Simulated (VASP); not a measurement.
A run of VASP 6.6.1:

The input INCAR:

```
ALGO = Fast
EDIFF = 1E-6
ENCUT = 520
GGA = PE
ISIF = 2
ISMEAR = 1
LASPH = True
LCHARG = False
LREAL = False
LWAVE = False
NBANDS = 17
NELM = 100
PREC = Accurate
SIGMA = 0.15
```

File KPOINTS:

```
k-points
0
Gamma
  9 9 2
```

File POSCAR:

```
Li2Mg
1.0
    3.0506607101      0.0000000000      0.0000000000
   -1.5253303550      2.6419496537      0.0000000000
    0.0000000000      0.0000000000     15.2954679512
Li Mg
4 2
Direct
    0.6666666667      0.3333333333      0.5827940000
    0.6666666667      0.3333333333      0.9172060000
    0.3333333333      0.6666666667      0.0827940000
    0.3333333333      0.6666666667      0.4172060000
    0.3333333333      0.6666666667      0.7500000000
    0.6666666667      0.3333333333      0.2500000000
```

Potentials or basis: VASP PAW PBE potentials, release 64 (Li_sv, Mg).

Command:

```bash
$ cat potpaw_PBE.64/Li_sv/POTCAR potpaw_PBE.64/Mg/POTCAR > POTCAR
$ mpirun -np 1 vasp_std > vasp.out
```

Hardware: 1 thread of Intel(R) Xeon(R) Platinum 8488C (Sapphire Rapids), on a shared host.

Estimate the wall time of this run.

Wall time 63 s on 1 thread of Intel(R) Xeon(R) Platinum 8488C (Sapphire Rapids) (shared host), peak memory 0.25 GiB. Counts: scf iterations 24, k points 24.
